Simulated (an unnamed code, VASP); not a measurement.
**BAs: VASP beside the unnamed code**

Wanted: the spread between two codes on one cell, functional and k mesh.

Calculated with the unnamed code; plane waves, with VASP 6.6.1 beside it; relaxation of cell and atoms at LDA and relaxation of cell and atoms at r2SCAN.

## 1. The structure

It takes space group F-43m (No. 216, cubic). The conventional cell has a = 4.743 Å, b = 4.743 Å, c = 4.743 Å, α = 90.00°, β = 90.00°, γ = 90.00°. Nearest to As lie 4 B at 2.05 Å. Nearest to B lie 4 As at 2.05 Å. Farther neighbours are not listed.

Coordinates:

```cif
data_structure
_symmetry_space_group_name_H-M 'P 1'
_symmetry_Int_Tables_number 1
_cell_length_a 3.3535
_cell_length_b 3.3535
_cell_length_c 3.3535
_cell_angle_alpha 60.000
_cell_angle_beta 60.000
_cell_angle_gamma 60.000
_cell_volume 26.67
loop_
_atom_site_label
_atom_site_type_symbol
_atom_site_fract_x
_atom_site_fract_y
_atom_site_fract_z
_atom_site_occupancy
As1 As 0.75000 0.75000 0.75000 1
B2 B 0.00000 0.00000 0.00000 1
```

## 2. VASP: relaxation of cell and atoms, LDA

The relaxed volume is the usual yardstick between codes: its relative difference is about their pressure difference at one cell divided by the bulk modulus.

Lines of VASP's logs that name or quote its potential files are left out.

Contents of INCAR:

```
SYSTEM = BAs
PREC = Accurate
ENCUT = 500
EDIFF = 1E-07
NELM = 100
ISMEAR = 0
SIGMA = 0.03
LREAL = .FALSE.
ALGO = Normal
GGA = CA
NBANDS = 10
LORBIT = 11
LWAVE = .FALSE.
LCHARG = .FALSE.
KPAR = 4
IBRION = 2
NSW = 50
ISIF = 3
EDIFFG = -0.002
```

Contents of POSCAR:

```
BAs
1.0
    0.0000000000      2.3712548361      2.3712548361
    2.3712548361      0.0000000000      2.3712548361
    2.3712548361      2.3712548361      0.0000000000
As B
1 1
Direct
    0.7500000000      0.7500000000      0.7500000000
    0.0000000000      0.0000000000      0.0000000000
```

Contents of KPOINTS:

```
Automatic mesh
0
Gamma
8 8 8
0 0 0
```

PAW data sets: As and B (LDA family, release 64).

The run is started by

```console
> mpirun -np 4 vasp_std
```

Numbers of over 12 decimals in the logs are rounded to 6 here.

What it wrote:

```text
[banner, memory and clock lines left out]
running    4 mpi-ranks, on    1 nodes
 distrk:  each k-point on    1 cores,    4 groups
 distr:  one band on    1 cores,    1 groups

 POSCAR found type information on POSCAR AsB
 POSCAR found :  2 types and       2 ions
 LDA part: xc-table for (Slater(with rela. corr.)+CA(PZ))
 , standard interpolation
 POSCAR, INCAR and KPOINTS ok, starting setup
 FFT: planning ... GRIDC
 FFT: planning ... GRID_SOFT
 FFT: planning ... GRID
 WAVECAR not read
 entering main loop
       N       E                     dE             d eps       ncg     rms          rms(c)
DAV:   1     0.103316373800E+02    0.10332E+02   -0.37316E+03   580   0.681E+02
DAV:   2    -0.130775336947E+02   -0.23409E+02   -0.22705E+02   822   0.109E+02
DAV:   3    -0.136927885831E+02   -0.61525E+00   -0.61420E+00   676   0.173E+01
DAV:   4    -0.136945488829E+02   -0.17603E-02   -0.17602E-02   712   0.105E+00
DAV:   5    -0.136945518221E+02   -0.29392E-05   -0.29392E-05   672   0.420E-02    0.518E+00
DAV:   6    -0.130230811276E+02    0.67147E+00   -0.18223E+00   618   0.592E+00    0.245E+00
DAV:   7    -0.129375430186E+02    0.85538E-01   -0.21228E-01   692   0.247E+00    0.899E-01
DAV:   8    -0.129240281286E+02    0.13515E-01   -0.25031E-02   630   0.884E-01    0.104E-01
DAV:   9    -0.129240524879E+02   -0.24359E-04   -0.73140E-04   678   0.181E-01    0.585E-02
DAV:  10    -0.129240590855E+02   -0.65976E-05   -0.85066E-05   648   0.554E-02    0.140E-02
DAV:  11    -0.129240604816E+02   -0.13961E-05   -0.16070E-06   692   0.934E-03    0.129E-02
DAV:  12    -0.129240603242E+02    0.15742E-06   -0.79119E-07   648   0.395E-03    0.289E-03
DAV:  13    -0.129240603264E+02   -0.22143E-08   -0.29074E-08   372   0.126E-03
   1 F= -.12924060E+02 E0= -.12924060E+02  d E =-.129241E+02
 curvature:   0.00 expect dE= 0.000E+00 dE for cont linesearch  0.000E+00
 trial: gam= 0.00000 g(F)=  0.561E-48 g(S)=  0.514E-06 ort = 0.000E+00 (trialstep = 0.100E+01)
 search vector abs. value=  0.515E-06
 reached required accuracy - stopping structural energy minimisation
```

OUTCAR, selected parts (step 2):

```text
ion  position               nearest neighbor table
   1  0.750  0.750  0.750-   2 2.05   2 2.05   2 2.05   2 2.05
   2  0.000  0.000  0.000-   1 2.05   1 2.05   1 2.05   1 2.05

  LATTYP: Found a face centered cubic cell.
 ALAT       =     4.7425096722

 Subroutine GETGRP returns: Found 24 space group operations
 (whereof 24 operations were pure point group operations)

The static configuration has the point symmetry T_d .

 Found     29 irreducible k-points:

   k-points           NKPTS =     29   k-points in BZ     NKDIM =     29   number of bands    NBANDS=     10

   dimension x,y,z NGX =    24 NGY =   24 NGZ =   24
   dimension x,y,z NGXF=    48 NGYF=   48 NGZF=   48

   ENCUT  =  500.0 eV  36.75 Ry    6.06 a.u.   6.11  6.11  6.11*2*pi/ulx,y,z

   NELECT =       8.0000    total number of electrons

 k-points in reciprocal lattice and weights: Automatic mesh
   0.00000000  0.00000000  0.00000000       0.002
   0.12500000  0.00000000  0.00000000       0.016
   0.25000000  0.00000000  0.00000000       0.016
   0.37500000  0.00000000  0.00000000       0.016
   0.50000000  0.00000000  0.00000000       0.008
   0.12500000  0.12500000  0.00000000       0.012
   0.25000000  0.12500000  0.00000000       0.047
   0.37500000  0.12500000  0.00000000       0.047
   0.50000000  0.12500000  0.00000000       0.047
[...]
-0.37500000  0.50000000  0.12500000       0.023
  -0.25000000  0.50000000  0.25000000       0.012

 average (electrostatic) potential at core
       1 -51.7674       2 -31.6716

 E-fermi :   6.6360

 k-point     1 :       0.0000    0.0000    0.0000
  band No.  band energies     occupation
      1      -9.1703      2.00000
      2       6.4055      2.00000
      3       6.4055      2.00000
      4       6.4055      2.00000
      5       9.6826      0.00000
      6       9.6826      0.00000
      7       9.6826      0.00000
      8      11.3772      0.00000
      9      15.8713      0.00000
    ...

 k-point     2 :       0.1250    0.0000    0.0000
  band No.  band energies     occupation
      1      -8.9099      2.00000
      2       4.4290      2.00000
      3       5.9567      2.00000
      4       5.9567      2.00000
      5       9.8526      0.00000
      6      10.2703      0.00000
      7      10.2703      0.00000
      8      12.5641      0.00000
      9      16.8413      0.00000
    ...

 k-point     3 :       0.2500    0.0000    0.0000
  band No.  band energies     occupation
      1      -8.1509      2.00000
      2       1.4144      2.00000
      3       5.2330      2.00000
      4       5.2330      2.00000
      5       9.5697      0.00000
      6      11.0729      0.00000
      7      11.0729      0.00000
      8      14.3650      0.00000
      9      17.6903      0.00000
    ...

  Total       -0.0026662     -0.0026662     -0.0026662      0.0000000      0.0000000      0.0000000
  in kB       -0.1601903     -0.1601903     -0.1601903      0.0000000      0.0000000      0.0000000
  external PRESSURE =      -0.1601903 kB  Pullay stress =       0.0000000 kB

  energy-cutoff  :      500.00
  volume of cell :       26.67
      direct lattice vectors                 reciprocal lattice vectors
     0.000000000  2.371254836  2.371254836    -0.210858821  0.210858821  0.210858821
     2.371254836  0.000000000  2.371254836     0.210858821 -0.210858821  0.210858821
     2.371254836  2.371254836  0.000000000     0.210858821  0.210858821 -0.210858821

 POSITION                                       TOTAL-FORCE (eV/Angst)
 -----------------------------------------------------------------------------------
      3.55688      3.55688      3.55688         0.000000      0.000000      0.000000
      0.00000      0.00000      0.00000        -0.000000     -0.000000      0.000000
 -----------------------------------------------------------------------------------
    total drift:                               -0.000000     -0.000000     -0.000000

  FREE ENERGIE OF THE ION-ELECTRON SYSTEM (eV)
  ---------------------------------------------------
  free  energy   TOTEN  =       -12.9240603264 eV

  energy  without entropy=      -12.9240603264  energy(sigma->0) =      -12.92406033

 reached required accuracy - stopping structural energy minimisation

 total charge
# of ion       s       p       d       tot
------------------------------------------
    1        1.178   1.693   0.091   2.961
    2        0.653   1.205   0.000   1.859
--------------------------------------------------
tot          1.831   2.898   0.091   4.820

[... 3 further parts left out ...]
```

The gap is read on the k-mesh alone, so it is an upper bound where the band edges lie off the mesh. The run keeps the 24 symmetry operations of its start, so it cannot find a distortion of lower symmetry.

## 3. The unnamed code: relaxation of cell and atoms, LDA

The unnamed code runs on its default PAW (the set named soft_2) files.

The same cell, functional (in two slightly different forms), mesh and smearing now go to the unnamed code, which takes its cutoff from its data sets.

Contents of input.yaml:

```yaml
crystal:
  lattice:
    - [0.0, 2.3712548361, 2.3712548361]
    - [2.3712548361, 0.0, 2.3712548361]
    - [2.3712548361, 2.3712548361, 0.0]
  atoms:
    - { symbol: As, position: [0.75, 0.75, 0.75] }
    - { symbol: B, position: [0.0, 0.0, 0.0] }
hamiltonian:
  xc: lda
  pseudopotentials: { kind: paw }
kpoints:
  mp_grid: { grid: [8, 8, 8] }
scf:
  occupations: { method: gaussian, width: 0.03 }
relax:
  f_tol: 0.01
  max_steps: 60
  cell: { stress_tol: 0.05 }
output:
  forces: true
  stress: true
```

The run is started by

```console
> dft run input.yaml --threads 4 --pin off --max-ram 9216MiB --backend cpu --events-out ev --progress --plain --runs-dir out
```

What it wrote:

```text
Engine: dft, aarch64-unknown-linux-gnu
Pseudopotentials: kind: paw
Pseudopotential: As, paw, valence charge 15, recommended cutoff 420 eV (normal), As.paw
Pseudopotential: B, paw, valence charge 3, recommended cutoff 420 eV (normal), B.paw
Functional definition: SPW92
  exchange = slater_x
  correlation = pw_c
Crystal: 2 atoms, lattice volume = 26.666 Å³
Basis set: ecut = 420 eV, 531 PW (Γ)
Bands: 13, of which v1, the nominal top of the filled ones, is band 9 counted from 1 (8 counted from 0)
Symmetry: 24 space group operations
Space group: F-43m (ITA 216), of the structure as read, at distance tolerance 3.0e-5 Å
k-points: 29 of 512 (time reversal used)
Non-local potential: As, projectors of the file, l = 0: 2, l = 1: 2, l = 2: 3, l = 3: 1
Non-local potential: B, projectors of the file, l = 0: 2, l = 1: 2, l = 2: 1
PAW form: soft (Blöchl's): semilocal exchange-correlation on the pseudo side does not see the compensation charge
PAW frozen core: As, regenerated for the run's functional, and the local potential with it (the file was generated under x = pbe(κ = 0.804, μ = 0.219515), c = pbe(β = 0.066725))
PAW frozen core: B, regenerated for the run's functional, and the local potential with it (the file was generated under x = pbe(κ = 0.804, μ = 0.219515), c = pbe(β = 0.066725))
PAW one-centre angular grid: As, 590 points (default); XC on 64 Gauss nodes
PAW one-centre angular grid: B, 110 points (default); XC on 64 Gauss nodes
Initial density: superposition of atomic densities (neutral atoms: chi_scale 0, normalization atom), corrected by the library's trained network
Initial wavefunctions: pseudopotential atomic-orbital guess
Functional: x = slater, c = lda
SCF iter   1: F=—  HF=-4923.530716 eV  |F-HF|=—  |Δ(HF+E_count)|=         —  Δρ=7.22e-3  dr2=1.37e-2  ethr=1.77e-3  ⟨swp⟩=5.9  Hψ=2108  notcnv=0
preconditioner: auto → none  [insulator: Δε(μ)=1.121 eV  Ē_g=12.525 eV  σ=0.030 eV  W_gap=1.00  n_scr=8 (ndim 8)  ℏωp=20.3 eV  f_vac=0.000  D(μ)=0.00/eV (n_scr^D=0)  ε∞_Penn≈3.6]
SCF iter   2: F=—  HF=-4923.526367 eV  |F-HF|=—  |Δ(HF+E_count)|=   4.35e-3  Δρ=2.15e-3  dr2=6.76e-4  ethr=7.62e-5  ⟨swp⟩=2.0  Hψ=743  notcnv=0
SCF iter   3: F=—  HF=-4923.526053 eV  |F-HF|=—  |Δ(HF+E_count)|=   3.14e-4  Δρ=1.04e-3  dr2=1.21e-4  ethr=3.76e-6  ⟨swp⟩=2.0  Hψ=727  notcnv=0
SCF iter   4: F=—  HF=-4923.526031 eV  |F-HF|=—  |Δ(HF+E_count)|=   2.18e-5  Δρ=3.97e-4  dr2=1.62e-5  ethr=6.71e-7  ⟨swp⟩=1.0  Hψ=377  notcnv=0
SCF iter   5: F=—  HF=-4923.526026 eV  |F-HF|=—  |Δ(HF+E_count)|=   5.30e-6  Δρ=7.52e-5  dr2=6.02e-7  ethr=8.97e-8  ⟨swp⟩=2.2  Hψ=596  notcnv=0
SCF iter   6: F=-4923.526025 eV  HF=-4923.526025 eV  |F-HF|=7.46e-11  |Δ(HF+E_count)|=   5.47e-8  Δρ=6.66e-6  dr2=4.03e-9  ethr=5.56e-10  ⟨swp⟩=4.0  Hψ=1134  notcnv=0
SCF 1 converged in 6 iterations: F = -4923.526025 eV  dr2 = 4.03e-9
  greatest PAW one-centre occupation: 0.999 electrons in one spin orbital (limit 2), on the As atom at site 0 (counted from 0), in its partial waves of l = 2
relax step   1: F+E_penalty+E_count = -4923.52602548 eV  Δ(F+E_penalty+E_count) = +0.000e0 eV  max|allowed force component| = 2.777e-16 eV/Å  Δτ_max = 0.0000 Å  P = -0.950 GPa  Ω = 26.666 Å³  (6 SCF iters, dr2 threshold 1.00e-7 eV, accepted)
[...]
relax step   2: F+E_penalty+E_count = -4923.52659104 eV  Δ(F+E_penalty+E_count) = -5.656e-4 eV  max|allowed force component| = 1.256e-16 eV/Å  Δτ_max = 0.0000 Å  P = -0.272 GPa  Ω = 26.542 Å³  energy of the carried Pulay correction = +9.105e-5 eV  (4 SCF iters, dr2 threshold 2.00e-7 eV, accepted)
[...]
relax step   3: F+E_penalty+E_count = -4923.52666842 eV  Δ(F+E_penalty+E_count) = -7.738e-5 eV  max|allowed force component| = 8.825e-17 eV/Å  Δτ_max = 0.0000 Å  P = +0.004 GPa  Ω = 26.493 Å³  energy of the carried Pulay correction = +1.274e-4 eV  (4 SCF iters, dr2 threshold 1.85e-7 eV, accepted)
[...]
relax step   4: F+E_penalty+E_count = -4923.52651420 eV  Δ(F+E_penalty+E_count) = +1.542e-4 eV  max|allowed force component| = 7.922e-17 eV/Å  Δτ_max = 0.0000 Å  P = +0.001 GPa  Ω = 26.493 Å³  stress off target by 5.74e-4 GPa  SCF on the basis re-selected at this cell (its energy is not comparable with the rows above)  (5 SCF iters)
basis re-selected at this cell: Δ(F+E_penalty+E_count) = +1.542e-4 eV, ΔP = -0.003 GPa vs the last step (what re-selecting the basis moved, of the pressure what is left beyond the Pulay correction that the steps carried, after the strain that the cell walked since its last selection, with what the two solves' SCF thresholds leave and, on support functions, any second-order correction that the steps lacked; it is no m [...]
SCF converged after 5 iterations
Free energy (F): -4923.526514 eV
Harris-Foulkes:  -4923.526514 eV  (|F-HF|=1.82e-12)
Internal energy: -4923.526514 eV  (E = F + TS)
E sigma→0 (E₀):  -4923.526514 eV
Fermi energy:    11.856628 eV
--- Per-component energies (eV) ---
  E_band       = -209.366957
  E_kinetic    = 153.886984
  E_local      = -1678.177363  (includes V_loc(G=0)·N_el)
  E_nonlocal   = -651.917011
  E_hartree    = 932.087675
  E_xc         = -111.541402
  E_vxc        = -118.512422  (∫ρ·V_xc dr)
  E_paw        = -1827.866664  (= ΣΔE_a)
  E_vpaw       = 221.177491  (= ΣTr[D̂ρ^β])
  E_aug_tail   = 0.000006  (compensation charges beyond the density's cutoff)
  E_ewald      = -1742.119804
  E_core_change = 2.121064  (= ΣΔE_core)
  E_smearing   = -0.000000  (= −TS)
  E_closure    = 0.000000  (closes the sum)
  Σ components = -4923.526514   (vs F -4923.526514, Δ=0.00e0)
--- Forces (eV/Å), atoms counted from 1 ---
  atom   1  As     0.00000000     0.00000000     0.00000000
  atom   2  B     -0.00000000     0.00000000     0.00000000
  max |Σ_I F_I| component: 1.93e-16 eV/Å
--- Stress (GPa, compression-positive) ---
        0.000574      -0.000000       0.000000
        0.000000       0.000574       0.000000
        0.000000      -0.000000       0.000574
  P = ⅓ Tr σ = 0.0006 GPa (0.006 kbar)
--- Relaxed structure (3 steps of the walk, 3 accepted, 1 SCFs on fresh bases) ---
  F+E_penalty+E_count = -4923.52651420 eV   max|allowed force component| = 7.922e-17 eV/Å   (the final SCF, on the basis selected at the relaxed cell)
  cell:  # Å, volume = 26.4926 Å³
    - [0, 2.366091, 2.366091]
    - [2.366091, 0, 2.366091]
    - [2.366091, 2.366091, 0]
  atoms:
    - { symbol: As, position: [0.750000, 0.750000, 0.750000] }
    - { symbol: B, position: [0, 0, 0] }
```

Run time: 1.5 s. Hardware: 4 threads of Arm Neoverse V1, shared host; peak memory 0.34 GiB.

## 4. Differences

Known differences besides the PAW data sets themselves: the two LDA forms differ slightly; both relaxations stop at a tolerance, which leaves soft axes loose, and VASP keeps its plane-wave basis; the data sets hold 18 valence electrons in the unnamed code (default PAW (the set named soft_2) files) and 8 in VASP; the cutoff is 420 eV in the unnamed code and 500 eV in VASP; the unnamed code makes its cores anew for this functional, VASP keeps those of its LDA data sets; the unnamed code adds a Pulay correction to the stress that steers its cell, VASP none. Total energies have different zeros and are not compared.

Both answers:

```
                                         quantity  unnamed  VASP  difference
                                      volume (Å³)   26.49  26.67     -0.65 %
edge a after relaxation, in the typed setting (Å)   3.346  3.353     -0.22 %
```

The walks stopped with 0.00 GPa left in the unnamed code and -0.02 GPa in VASP; each walk ends within a tolerance, so the volume difference is uncertain by about these residues over the bulk modulus, most in soft cells.

[end of part 1 of 2]

[Lines on the potential files, build, host, timing and source positions are cut from VASP's logs without a mark.]

[Logs are printed without paths, hosts, clocks, repeated set-up lines and the standing remarks that a program may print on its own settings, such as how far it seeks lower states.]

[Hosts, paths, dates, database ids (printed as entryN), source tags and the programs' standing remarks are cut or masked in the printed files.]
